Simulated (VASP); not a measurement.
# CaGe2Pd2 (I4/mmm) in VASP: reference runs

Aim: a first look at CaGe2Pd2 with PBE, on the cell as given and on a disturbed one.

All numbers are computed with VASP 6.6.1; they aren't measurements. Logs are shortened: lines on timing, memory, paths and dates and some standing lists are left out, and cuts for length are marked.

## (1) Starting point

The structure is tetragonal, space group I4/mmm (No. 139). The conventional cell has a = 4.309 Å, b = 4.309 Å, c = 10.112 Å, α = 90.00°, β = 90.00°, γ = 90.00°. Pd (site symmetry -4m2) is surrounded by 4 Ge at 2.50 Å. Around Ge (site symmetry 4mm) lie 1 Ge at 2.50 Å and 4 Pd at 2.50 Å. Ca (site symmetry 4/mmm) has 8 Ge at 3.29 Å and 8 Pd at 3.32 Å as nearest neighbours.

The cell is a database's computed one.

## (2) Single point, PBE (atoms moved at random, drawn with an rms of 0.05 Å)

Contents of INCAR:

```
  PREC = Accurate
  ENCUT = 520
  EDIFF = 1E-7
  ISMEAR = -1
  SIGMA = 0.05
  LREAL = False
  LASPH = True
  NELM = 60
  ALGO = Normal
  ISIF = 2
  LWAVE = False
  LCHARG = True
  GGA = PE
  LELF = True
  LVHAR = True
  NBANDS = 37
```

Contents of KPOINTS:

```
regular mesh
0
Gamma
  9 9 9
```

Contents of POSCAR:

```
CaGe2Pd2
1.0
   -2.1545804327      2.1545804327      5.0560525547
    2.1545804327     -2.1545804327      5.0560525547
    2.1545804327      2.1545804327     -5.0560525547
Pd Ge Ca
2 2 1
Direct
    0.2446980000      0.7518040000      0.5026480000
    0.7621110000      0.2428870000      0.4987500000
    0.6269290000      0.6161450000     -0.0015890000
    0.3798370000      0.3820950000      0.0141950000
   -0.0015190000     -0.0049080000     -0.0050960000
```

Potentials or basis: VASP PAW PBE potentials, release 64 (Pd, Ge_d, Ca_sv).

The run is started by

```bash
$ cat potpaw_PBE.64/Pd/POTCAR potpaw_PBE.64/Ge_d/POTCAR potpaw_PBE.64/Ca_sv/POTCAR > POTCAR
$ mpirun -np 1 vasp_std > vasp.out
```

OUTCAR:

```text
PREC = Accurate
   ENCUT = 520
   EDIFF = 1E-7
   ISMEAR = -1
   LREAL = False
   LASPH = True
   NELM = 60
   ISIF = 2
   GGA = PE

 ion  position               nearest neighbor table
   1  0.245  0.752  0.503-   3 2.47   4 2.50   4 2.52   3 2.52   2 2.97   2 3.04   2 3.06   2 3.13
                             5 3.28
   2  0.762  0.243  0.499-   4 2.47   4 2.49   3 2.51   3 2.54   1 2.97   1 3.04   1 3.06   1 3.13
                             5 3.28
   3  0.627  0.616  0.998-   1 2.47   4 2.51   2 2.51   1 2.52   2 2.54
   4  0.380  0.382  0.014-   2 2.47   2 2.49   1 2.50   3 2.51   1 2.52
   5  0.998  0.995  0.995-   2 3.28   1 3.28

  LATTYP: Found a body centered tetragonal cell.
 ALAT       =     4.3091608654
 C/A-ratio  =     2.3466529622

  Lattice vectors:

 A1 = (  -2.1545804327,   2.1545804327,   5.0560525547)
 A2 = (   2.1545804327,  -2.1545804327,   5.0560525547)
 A3 = (   2.1545804327,   2.1545804327,  -5.0560525547)

Analysis of symmetry for initial positions (statically):
=====================================================================
 Subroutine PRICEL returns:
 Original cell was already a primitive cell.

 Routine SETGRP: Setting up the symmetry group for a
 body centered tetragonal supercell.

 Subroutine GETGRP returns: Found  1 space group operations
 (whereof  1 operations were pure point group operations)
 out of a pool of 16 trial point group operations.

The static configuration has the point symmetry C_1 .

Analysis of symmetry for dynamics (positions and initial velocities):
=====================================================================
 Subroutine PRICEL returns:
 Original cell was already a primitive cell.

 Routine SETGRP: Setting up the symmetry group for a
 body centered tetragonal supercell.

 Subroutine GETGRP returns: Found  1 space group operations
 (whereof  1 operations were pure point group operations)
 out of a pool of 16 trial point group operations.

The dynamic configuration has the point symmetry C_1 .

 Subroutine INISYM returns: Found  1 space group operations
 (whereof  1 operations are pure point group operations),
 and found     1 'primitive' translations

----------------------------------------------------------------------------------------

                                     Primitive cell

  volume of cell :      93.8852

  direct lattice vectors                    reciprocal lattice vectors
    -2.154580433  2.154580433  5.056052555     0.000000000  0.232063743  0.098891377
     2.154580433 -2.154580433  5.056052555     0.232063743  0.000000000  0.098891377
     2.154580433  2.154580433 -5.056052555     0.232063743  0.232063743  0.000000000

  length of vectors
     5.903228025  5.903228025  5.903228025     0.252255992  0.252255992  0.328187693

  position of ions in fractional coordinates (direct lattice)
     0.244698000  0.751804000  0.502648000
     0.762111000  0.242887000  0.498750000
     0.626929000  0.616145000  0.998411000
     0.379837000  0.382095000  0.014195000
     0.998481000  0.995092000  0.994904000

  ion indices of the primitive-cell ions
   primitive index   ion index
                 1           1
                 2           2
                 3           3
                 4           4
                 5           5

----------------------------------------------------------------------------------------

 KPOINTS: regular mesh

Automatic generation of k-mesh.
 Grid dimensions read from file:
 generate k-points for:    9    9    9

 Generating k-lattice:

  Cartesian coordinates                     Fractional coordinates (reciprocal lattice)
     0.000000000  0.025784860  0.010987931     0.111111111  0.000000000  0.000000000
     0.025784860  0.000000000  0.010987931     0.000000000  0.111111111  0.000000000
     0.025784860  0.025784860  0.000000000     0.000000000  0.000000000  0.111111111

  Length of vectors
     0.028028444  0.028028444  0.036465299

  Shift w.r.t. Gamma in fractional coordinates (k-lattice)
     0.000000000  0.000000000  0.000000000

 Subroutine IBZKPT returns following result:
 ===========================================

 Found    365 irreducible k-points:

 Following reciprocal coordinates:
            Coordinates               Weight
  0.000000  0.000000  0.000000      1.000000
  0.111111  0.000000 -0.000000      2.000000
  0.000000  0.111111 -0.000000      2.000000
  0.000000  0.111111 -0.111111      2.000000
  0.111111  0.000000 -0.111111      2.000000
  0.222222 -0.000000  0.000000      2.000000
[... 16 lines left out ...]
 -0.000000  0.333333 -0.111111      2.000000
  0.111111  0.222222 -0.333333      2.000000
 [... further k-points ...]
   k-points           NKPTS =    365   k-points in BZ     NKDIM =    365   number of bands    NBANDS=     37
   number of dos      NEDOS =    301   number of ions     NIONS =      5
   total plane-waves  NPLWV = 110592
   dimension x,y,z NGX =    48 NGY =   48 NGZ =   48
   dimension x,y,z NGXF=    96 NGYF=   96 NGZF=   96
   ions per type =               2   2   1
   NGX,Y,Z   is equivalent  to a cutoff of  13.52, 13.52, 13.52 a.u.
   NGXF,Y,Z  is equivalent  to a cutoff of  27.04, 27.04, 27.04 a.u.
 SYSTEM =  unknown system
   PREC   = accura    normal or accurate (medium, high low for compatibility)
   ISTART =      0    job   : 0-new  1-cont  2-samecut
   ICHARG =      2    charge: 1-file 2-atom 10-const
   ISPIN  =      1    spin polarized calculation?
   LNONCOLLINEAR =      F non collinear calculations
   LSORBIT =      F    spin-orbit coupling
   LASPH  =      T    aspherical Exc in radial PAW
   ENCUT  =  520.0 eV  38.22 Ry    6.18 a.u.  10.98 10.98 10.98*2*pi/ulx,y,z
   NELM   =     60;   NELMIN=  2; NELMDL= -5     # of ELM steps
   EDIFF  = 0.1E-06   stopping-criterion for ELM
   LREAL  =      F    real-space projection
   EDIFFG = 0.1E-05   stopping-criterion for IOM
   NSW    =      0    number of steps for IOM
   IBRION =     -1    ionic relax: 0-MD 1-quasi-New 2-CG
   NFREE  =      0    steps in history (QN), initial steepest desc. (CG)
   ISIF   =      2    stress and relaxation
   ISYM   =      2    0-nonsym 1-usesym 2-fastsym
   POTIM  = 0.5000    time-step for ionic-motion
   TEBEG  =    0.0;   TEEND  =   0.0 temperature during run
   PSTRESS=    0.0 pullay stress
   NELECT =      58.0000    total number of electrons
   NUPDOWN=      -1.0000    fix difference up-down
   EMIN   =  10.00;   EMAX   =-10.00  energy-range for DOS
   EFERMI =   0.00;   METHOD = LEGACY
   ISMEAR =    -1;   SIGMA  =   0.05  broadening in eV -4-tet -1-fermi 0-gaus
   EFERMI_NEDOS =   21; number of points for ismear=-14 and -15
   IALGO  =     38    algorithm
   IMIX   =      4    mixing-type and parameters
     AMIX     =   0.40;   BMIX     =  1.00
     AMIX_MAG =   1.60;   BMIX_MAG =  1.00
  volume/ion in A,a.u.               =      18.78       126.71
  Fermi-wavevector in a.u.,A,eV,Ry     =   1.394286  2.634818 26.450177  1.944033
  Thomas-Fermi vector in A             =   2.517850
   LORBIT       =      0    0 simple, 1 ext, 2 COOP (PROOUT), +10 PAW based schemes
   GGA     = PE    functional components
   LHFCALC =     F    Hartree Fock is set to
   AEXX    =    0.0000 exact exchange contribution
   IVDW    =     0    specifies the selected vdW correction
   LEPSILON=     F    determine dielectric tensor
   LRPA    =     F    only Hartree local field effects (RPA)
 non-spin polarized calculation
  energy-cutoff  :      520.00
  volume of cell :       93.89
 maximum number of plane-waves:      2550
 NGX is ok and might be reduce to    48
   NGX = 21   NGY = 21   NGZ = 21

 number of electron      58.0000003 magnetization

 Free energy of the ion-electron system (eV)
  ---------------------------------------------------
  ext. energy  EPLUGINS =         0.00000000
  ---------------------------------------------------
  free energy    TOTEN  =       -24.88192389 eV

  energy without entropy =      -24.85786116  energy(sigma->0) =      -24.86989252

 E-fermi :   6.9542     XC(G=0): -11.2179

 val. band max:        6.9538443451   @ k =   0.3333  -0.0000   0.1111
 cond. band min:       6.9548314185   @ k =  -0.4444  -0.3333  -0.2222
 fundamental gap:      0.0009870734
 Fermi energy:         6.9542078024

 k-point     1 :       0.0000    0.0000    0.0000
  band No.  band energies     occupation
      1     -34.0217      2.00000
      2     -17.6021      2.00000
      3     -17.5356      2.00000
      4     -17.5324      2.00000
      5     -17.4818      2.00000
      6     -17.4720      2.00000
[... 29 lines left out ...]
     36      11.5788      0.00000
     37      11.7489      0.00000

 k-point     2 :       0.1111    0.0000   -0.0000
  band No.  band energies     occupation
      1     -34.0215      2.00000
      2     -17.6022      2.00000
      3     -17.5356      2.00000
      4     -17.5329      2.00000
      5     -17.4818      2.00000
      6     -17.4717      2.00000
[... 29 lines left out ...]
     36      11.4559      0.00000
     37      11.9169      0.00000

 k-point     3 :       0.0000    0.1111   -0.0000
  band No.  band energies     occupation
      1     -34.0215      2.00000
      2     -17.6022      2.00000
      3     -17.5360      2.00000
      4     -17.5324      2.00000
      5     -17.4818      2.00000
      6     -17.4717      2.00000
[... 29 lines left out ...]
     36      11.4847      0.00000
     37      11.8997      0.00000
[... 761 lines left out ...]
 k-point    23 :      -0.0000    0.3333   -0.1111
  band No.  band energies     occupation
      1     -34.0209      2.00000
      2     -17.6023      2.00000
      3     -17.5373      2.00000
      4     -17.5332      2.00000
      5     -17.4819      2.00000
      6     -17.4706      2.00000
[... 29 lines left out ...]
     36      11.9011      0.00000
     37      12.3968      0.00000

 k-point    24 :       0.1111    0.2222   -0.3333
  band No.  band energies     occupation
      1     -34.0209      2.00000
      2     -17.6025      2.00000
      3     -17.5366      2.00000
      4     -17.5347      2.00000
      5     -17.4817      2.00000
      6     -17.4708      2.00000
[... 29 lines left out ...]
     36      11.8499      0.00000
     37      12.3919      0.00000

 [... further k-points ...]

------------------------ aborting loop because EDIFF is reached ----------------------------------------

  FORCE on cell =-STRESS in cart. coord.  units (eV):
  Direction    XX          YY          ZZ          XY          YZ          ZX
  --------------------------------------------------------------------------------------
  -------------------------------------------------------------------------------------
  Total        1.4447532      2.0660939      1.6115118     -0.0420036      0.3166150      0.0292574
  in kB       24.6551271     35.2584844     27.5009113     -0.7168041      5.4031250      0.4992860
  external PRESSURE =      29.1381743 kB  Pullay stress =       0.0000000 kB

 VOLUME and BASIS-vectors are now :
 -----------------------------------------------------------------------------
  energy-cutoff  :      520.00
  volume of cell :       93.89
      direct lattice vectors                 reciprocal lattice vectors
    -2.154580433  2.154580433  5.056052555     0.000000000  0.232063743  0.098891377
     2.154580433 -2.154580433  5.056052555     0.232063743  0.000000000  0.098891377
     2.154580433  2.154580433 -5.056052555     0.232063743  0.232063743  0.000000000

 POSITION                                       TOTAL-FORCE (eV/Angst)
 -----------------------------------------------------------------------------------
      2.17560     -0.00961      2.49695         0.033497      0.226527      0.041070
     -0.04411      2.19331      2.55962         0.135124     -0.138964     -0.240326
      2.12792      2.17439      1.23703        -0.066345     -0.211559     -0.065855
      0.03545      0.02572      3.78060        -0.158441      0.053208      0.262365
      2.13630      2.15090      5.04932         0.056166      0.070788      0.002746
 -----------------------------------------------------------------------------------
    total drift:                               -0.000097     -0.000032     -0.000516

  FREE ENERGIE OF THE ION-ELECTRON SYSTEM (eV)
  ---------------------------------------------------
  free  energy   TOTEN  =       -24.8819238874 eV

  energy  without entropy=      -24.8578611606  energy(sigma->0) =      -24.86989252
```

Wall time 33 min (1 thread of Intel Xeon Platinum 8488C (Sapphire Rapids), shared host); peak memory 1.2 GiB.

Results:

```yaml
Free_energy: -24.8819 eV
Pressure: 2.9 GPa
Largest_force: 0.311 eV/Å
Band_gap_on_the_k_mesh: none (metal or under the smearing width)
```

Forces on the atoms (eV/Å):
```
Pd   0.033  0.227  0.041
Pd   0.135 -0.139 -0.240
Ge  -0.066 -0.212 -0.066
Ge  -0.158  0.053  0.262
Ca   0.056  0.071  0.003
```

Levels at points of the mesh, in eV from the Fermi level:
```
           k point  band 27  band 28  band 29  band 30  band 31  band 32
(0.00, 0.00, 0.00)    -1.48    -0.65    -0.63     1.08     1.79     1.84
```

## (3) Single point, PBE

Contents of INCAR:

```
SYSTEM = CaGe2Pd2
PREC = Accurate
ENCUT = 520
EDIFF = 1E-7
ISMEAR = -1
SIGMA = 0.05
LREAL = .False.
LASPH = .True.
NELM = 80
ALGO = Normal
ISIF = 2
LWAVE = .False.
LCHARG = .False.
GGA = PE
NBANDS = 37
```

Contents of KPOINTS:

```
regular mesh
0
Gamma
  9 9 9
  0 0 0
```

Contents of POSCAR:

```
CaGe2Pd2
1.0
   -2.1545804327      2.1545804327      5.0560525547
    2.1545804327     -2.1545804327      5.0560525547
    2.1545804327      2.1545804327     -5.0560525547
Pd Ge Ca
2 2 1
Direct
    0.2500000000      0.7500000000      0.5000000000
    0.7500000000      0.2500000000      0.5000000000
    0.6237858000      0.6237858000      0.0000000000
    0.3762142000      0.3762142000      0.0000000000
    0.0000000000      0.0000000000      0.0000000000
```

Potentials or basis: VASP PAW PBE potentials, release 64 (Pd, Ge_d, Ca_sv).

The run is started by

```bash
$ cat potpaw_PBE.64/Pd/POTCAR potpaw_PBE.64/Ge_d/POTCAR potpaw_PBE.64/Ca_sv/POTCAR > POTCAR
$ mpirun -np 1 vasp_std > vasp.out
```

Run time: 3 min. Hardware: 1 thread of Intel Xeon 6975P-C (Granite Rapids), shared host; peak memory 0.49 GiB.

The run converged. Its results:

```
Free energy            : -24.8999 eV
Pressure               : 2.7 GPa
Largest force          : 0.098 eV/Å
Band gap on the k mesh : none (metal or under the smearing width)
```

Forces on the atoms (eV/Å):
```
Pd   0.000  0.000  0.000
Pd   0.000  0.000  0.000
Ge   0.000  0.000 -0.098
Ge   0.000  0.000  0.098
Ca   0.000  0.000  0.000
```

Levels at points of the mesh, in eV from the Fermi level:
```tsv
k point	band 25	band 26	band 27	band 28	band 29	band 30	band 31	band 32	band 33	band 34
(0.00, 0.00, 0.00)	-2.31	-1.95	-1.46	-0.64	-0.64	1.08	1.79	1.79	3.06	3.65
```
